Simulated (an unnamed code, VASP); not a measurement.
# GaN in two plane-wave programs

Wanted: the spread between two codes on one cell, functional and k mesh. The cell is taken from a series of runs on this material, whose earlier steps may have relaxed, scaled, displaced or heated it; both programs get it as it stands.

Program: the unnamed code. Level of theory: plane waves, with VASP 6.6.1 beside it; LDA. Results are calculated unless marked as measured.

**1. Starting point**

It takes space group Fm-3m (No. 225, cubic). Conventional cell: a = 4.179 Å, b = 4.179 Å, c = 4.179 Å, α = 90.00°, β = 90.00°, γ = 90.00°. Nearest to Ga lie 6 N at 2.09 Å. Nearest to N lie 6 Ga at 2.09 Å. Farther neighbours and most contacts between anions are not listed.

As a file:

```cif
data_structure
_symmetry_space_group_name_H-M 'Fm-3m'
_symmetry_Int_Tables_number 225
_cell_length_a 4.1793
_cell_length_b 4.1793
_cell_length_c 4.1793
_cell_angle_alpha 90.000
_cell_angle_beta 90.000
_cell_angle_gamma 90.000
_cell_volume 73.00
loop_
_atom_site_label
_atom_site_type_symbol
_atom_site_symmetry_multiplicity
_atom_site_Wyckoff_symbol
_atom_site_fract_x
_atom_site_fract_y
_atom_site_fract_z
_atom_site_occupancy
Ga1 Ga 4 a 0.00000 0.00000 0.00000 1
N1 N 4 b 0.50000 0.00000 0.00000 1
```

**2. VASP: zone-centre phonons, LDA**

Second derivatives magnify differences that forces hide, and they need a tight electronic threshold.

Lines of VASP's logs that name or quote its potential files are left out.

INCAR reads:

```
SYSTEM = GaN
PREC = Accurate
ENCUT = 600
EDIFF = 1E-08
NELM = 120
ISMEAR = 0
SIGMA = 0.01
LREAL = .FALSE.
ALGO = Normal
GGA = CA
NBANDS = 15
LORBIT = 11
LWAVE = .FALSE.
LCHARG = .FALSE.
ISIF = 2
IBRION = 8
LASPH = .TRUE.
GGA_COMPAT = .FALSE.
EFERMI = MIDGAP
KPAR = 2
```

POSCAR reads:

```
GaN
1.0
    0.0000000000      2.0896594953      2.0896594953
    2.0896594953      0.0000000000      2.0896594953
    2.0896594953      2.0896594953      0.0000000000
Ga N
1 1
Direct
    0.0000000000      0.0000000000      0.0000000000
    0.5000000000      0.5000000000      0.5000000000
```

KPOINTS reads:

```
Automatic mesh
0
Gamma
12 12 12
0 0 0
```

Potentials, in the order of the species: Ga_d and N (LDA family, release 64).

The run is started by

```console
mpirun -np 2 vasp_std
```

Log:

```text
[banner, memory and clock lines left out]
running    2 mpi-ranks, on    1 nodes
 distrk:  each k-point on    1 cores,    2 groups
 distr:  one band on    1 cores,    1 groups

 POSCAR found type information on POSCAR GaN
 POSCAR found :  2 types and       2 ions
 LDA part: xc-table for (Slater(with rela. corr.)+CA(PZ))
 , standard interpolation
 POSCAR, INCAR and KPOINTS ok, starting setup
 FFT: planning ... GRIDC
 FFT: planning ... GRID_SOFT
 FFT: planning ... GRID
 WAVECAR not read
 entering main loop
       N       E                     dE             d eps       ncg     rms          rms(c)
DAV:   1     0.789416361262E+02    0.78942E+02   -0.10258E+04  2528   0.248E+03
DAV:   2    -0.101146818292E+02   -0.89056E+02   -0.82657E+02  2454   0.346E+02
DAV:   3    -0.149009474462E+02   -0.47863E+01   -0.47653E+01  2496   0.684E+01
DAV:   4    -0.149447653950E+02   -0.43818E-01   -0.43812E-01  2671   0.661E+00
DAV:   5    -0.149452517994E+02   -0.48640E-03   -0.48640E-03  2577   0.680E-01    0.725E+00
DAV:   6    -0.131402110732E+02    0.18050E+01   -0.45960E+00  3065   0.445E+01    0.238E+00
DAV:   7    -0.131090887386E+02    0.31122E-01   -0.19341E-01  2496   0.513E+00    0.148E+00
DAV:   8    -0.130840134470E+02    0.25075E-01   -0.37960E-02  2626   0.221E+00    0.445E-01
DAV:   9    -0.130827484293E+02    0.12650E-02   -0.57453E-03  2613   0.181E+00    0.106E-01
DAV:  10    -0.130826355563E+02    0.11287E-03   -0.51318E-04  2553   0.287E-01    0.109E-02
DAV:  11    -0.130826336480E+02    0.19083E-05   -0.26615E-05  2654   0.539E-02    0.103E-02
DAV:  12    -0.130826336641E+02   -0.16082E-07   -0.10067E-06  2664   0.175E-02    0.288E-03
DAV:  13    -0.130826336518E+02    0.12340E-07   -0.54733E-08  2509   0.243E-03    0.122E-03
DAV:  14    -0.130826336507E+02    0.10509E-08   -0.92621E-09  1577   0.854E-04
   1 F= -.13082634E+02 E0= -.13082634E+02  d E =0.000000E+00
 Linear response reoptimize wavefunctions to high precision
DAV:   1    -0.130826336513E+02   -0.55070E-09   -0.48696E-10  1654   0.297E-04
DAV:   2    -0.130826336513E+02   -0.35925E-10   -0.92886E-11  1262   0.102E-04
 Linear response DOF=           2
 Linear response progress:
  Degree of freedom:   1/  2
       N       E                     dE             d eps       ncg     rms          rms(c)
RMM:   1    -0.158781043531E+00   -0.15878E+00    0.37716E-01  6192   0.938E+00
RMM:   2    -0.158894933646E+00   -0.11389E-03   -0.25978E-02  9193   0.142E+00    0.511E-02
RMM:   3    -0.158950516875E+00   -0.55583E-04   -0.12342E-03  9241   0.314E-01    0.295E-02
RMM:   4    -0.158688731095E+00    0.26179E-03   -0.14010E-04  9892   0.976E-02    0.720E-03
RMM:   5    -0.158596875670E+00    0.91855E-04   -0.15994E-05  9959   0.297E-02    0.114E-03
RMM:   6    -0.158586141054E+00    0.10735E-04   -0.20789E-06 10008   0.998E-03    0.426E-04
RMM:   7    -0.158585566887E+00    0.57417E-06   -0.61791E-07 10276   0.349E-03    0.103E-04
RMM:   8    -0.158585559613E+00    0.72733E-08   -0.17329E-07 10410   0.129E-03    0.375E-05
RMM:   9    -0.158585598857E+00   -0.39243E-07   -0.61337E-08  9897   0.503E-04    0.143E-05
RMM:  10    -0.158585589698E+00    0.91591E-08   -0.19672E-08 10410   0.215E-04    0.920E-06
 first order change of Fermi-energy  -0.29289E-03
 force on displaced ion       1 direction 1 :  -3.113   0.000   0.000
 Linear response progress:
  Degree of freedom:   2/  2
       N       E                     dE             d eps       ncg     rms          rms(c)
RMM:   1    -0.229780053240E+00   -0.22978E+00    0.11133E-01 10859   0.328E+00
RMM:   2    -0.225813234577E+00    0.39668E-02   -0.60042E-03  8516   0.793E-01    0.143E-01
RMM:   3    -0.226824977254E+00   -0.10117E-02   -0.10652E-03  9040   0.270E-01    0.714E-02
RMM:   4    -0.228140490646E+00   -0.13155E-02   -0.33021E-04  9057   0.126E-01    0.185E-02
RMM:   5    -0.228247783425E+00   -0.10729E-03   -0.10217E-05  9462   0.289E-02    0.619E-03
RMM:   6    -0.228195829132E+00    0.51954E-04   -0.56956E-07  9289   0.715E-03    0.103E-03
RMM:   7    -0.228190165666E+00    0.56635E-05   -0.37209E-08  9517   0.181E-03    0.149E-04
RMM:   8    -0.228191583046E+00   -0.14174E-05   -0.27413E-09  9107   0.459E-04    0.732E-05
RMM:   9    -0.228190691597E+00    0.89145E-06   -0.54677E-10  9438   0.158E-04    0.657E-06
RMM:  10    -0.228190644081E+00    0.47516E-07   -0.13558E-10  9629   0.508E-05    0.213E-06
RMM:  11    -0.228190653980E+00   -0.98984E-08   -0.18603E-10  9209   0.219E-05    0.438E-07
 first order change of Fermi-energy   0.16482E-02
 force on displaced ion       2 direction 1 :  -3.124   0.000   0.000
 Linear response finished
```

Hardware: 2 MPI ranks of Intel Xeon Platinum 8375C at 2.90GHz (Ice Lake), shared host.

Parts of OUTCAR (step 2):

```text
ion  position               nearest neighbor table
   1  0.000  0.000  0.000-   2 2.09   2 2.09   2 2.09   2 2.09   2 2.09   2 2.09
   2  0.500  0.500  0.500-   1 2.09   1 2.09   1 2.09   1 2.09   1 2.09   1 2.09

  LATTYP: Found a face centered cubic cell.
 ALAT       =     4.1793189906

 Subroutine GETGRP returns: Found 48 space group operations
 (whereof 48 operations were pure point group operations)

The static configuration has the point symmetry O_h .

 Found     72 irreducible k-points:

   k-points           NKPTS =     72   k-points in BZ     NKDIM =     72   number of bands    NBANDS=     15

   dimension x,y,z NGX =    24 NGY =   24 NGZ =   24
   dimension x,y,z NGXF=    48 NGYF=   48 NGZF=   48

   ENCUT  =  600.0 eV  44.10 Ry    6.64 a.u.   5.90  5.90  5.90*2*pi/ulx,y,z

   NELECT =      18.0000    total number of electrons

 k-points in reciprocal lattice and weights: Automatic mesh
   0.00000000  0.00000000  0.00000000       0.001
   0.08333333  0.00000000  0.00000000       0.005
   0.16666667  0.00000000  0.00000000       0.005
   0.25000000  0.00000000  0.00000000       0.005
   0.33333333  0.00000000  0.00000000       0.005
   0.41666667  0.00000000  0.00000000       0.005
   0.50000000  0.00000000  0.00000000       0.002
   0.08333333  0.08333333  0.00000000       0.003
   0.16666667  0.08333333  0.00000000       0.014
[...]
-0.33333333  0.50000000  0.16666667       0.007
  -0.25000000  0.50000000  0.25000000       0.003

 average (electrostatic) potential at core
       1 -62.4258       2 -59.0712

  Total        0.1886462      0.1886462      0.1886462      0.0000000      0.0000000      0.0000000
  in kB       16.5615892     16.5615892     16.5615892      0.0000000      0.0000000      0.0000000
  external PRESSURE =      16.5615892 kB  Pullay stress =       0.0000000 kB

  energy-cutoff  :      600.00
  volume of cell :       18.25
      direct lattice vectors                 reciprocal lattice vectors
     0.000000000  2.089659495  2.089659495    -0.239273432  0.239273432  0.239273432
     2.089659495  0.000000000  2.089659495     0.239273432 -0.239273432  0.239273432
     2.089659495  2.089659495  0.000000000     0.239273432  0.239273432 -0.239273432

 POSITION                                       TOTAL-FORCE (eV/Angst)
 -----------------------------------------------------------------------------------
      0.00000      0.00000      0.00000        -0.000000     -0.000000     -0.000000
      2.08966      2.08966      2.08966         0.000000      0.000000      0.000000
 -----------------------------------------------------------------------------------
    total drift:                                0.000000     -0.000000     -0.000000

 Eigenvectors and eigenvalues of the dynamical matrix
 ----------------------------------------------------

   1 f  =    8.090224 THz    50.832374 2PiTHz  269.860812 cm-1    33.458461 meV
             X         Y         Z           dx          dy          dz
      0.000000  0.000000  0.000000     0.000000    0.408337   -0.000000
      2.089659  2.089659  2.089659    -0.000000   -0.912831    0.000000

   2 f  =    8.090224 THz    50.832374 2PiTHz  269.860812 cm-1    33.458461 meV
             X         Y         Z           dx          dy          dz
      0.000000  0.000000  0.000000    -0.408337    0.000000   -0.000000
      2.089659  2.089659  2.089659     0.912831   -0.000000   -0.000000

   3 f  =    8.090224 THz    50.832374 2PiTHz  269.860812 cm-1    33.458461 meV
             X         Y         Z           dx          dy          dz
      0.000000  0.000000  0.000000     0.000000    0.000000   -0.408337
      2.089659  2.089659  2.089659     0.000000    0.000000    0.912831

   4 f/i=    0.005305 THz     0.033332 2PiTHz    0.176952 cm-1     0.021939 meV
             X         Y         Z           dx          dy          dz
      0.000000  0.000000  0.000000     0.912796    0.007946   -0.001037
      2.089659  2.089659  2.089659     0.408321    0.003555   -0.000464

   5 f/i=    0.005305 THz     0.033332 2PiTHz    0.176952 cm-1     0.021939 meV
             X         Y         Z           dx          dy          dz
      0.000000  0.000000  0.000000     0.007981   -0.912108    0.035433
      2.089659  2.089659  2.089659     0.003570   -0.408013    0.015850

   6 f/i=    0.005305 THz     0.033332 2PiTHz    0.176952 cm-1     0.021939 meV
             X         Y         Z           dx          dy          dz
      0.000000  0.000000  0.000000    -0.000728   -0.035441   -0.912143
      2.089659  2.089659  2.089659    -0.000326   -0.015854   -0.408029

 ELASTIC MODULI CONTR FROM IONIC RELAXATION (kBar)
 Direction    XX          YY          ZZ          XY          YZ          ZX
 --------------------------------------------------------------------------------
 XX           0.0000      0.0000      0.0000      0.0000      0.0000      0.0000
 YY           0.0000      0.0000      0.0000      0.0000      0.0000      0.0000
 ZZ           0.0000      0.0000      0.0000      0.0000      0.0000      0.0000
 XY           0.0000      0.0000      0.0000      0.0000      0.0000      0.0000
 YZ           0.0000      0.0000      0.0000      0.0000      0.0000      0.0000
 ZX           0.0000      0.0000      0.0000      0.0000      0.0000      0.0000
 --------------------------------------------------------------------------------
```

(Part 1 of 2 ends here.)

[Lines on the potential files, build, host, timing and source positions are cut from VASP's logs without a mark.]

[Logs are printed without paths, hosts, clocks, repeated set-up lines and the standing remarks that a program may print on its own settings, such as how far it seeks lower states.]

[Hosts, paths, dates, database ids (printed as entryN), source tags and the programs' standing remarks are cut or masked in the printed files.]

[VASP runs that did not converge can be left out without a line of their own.]
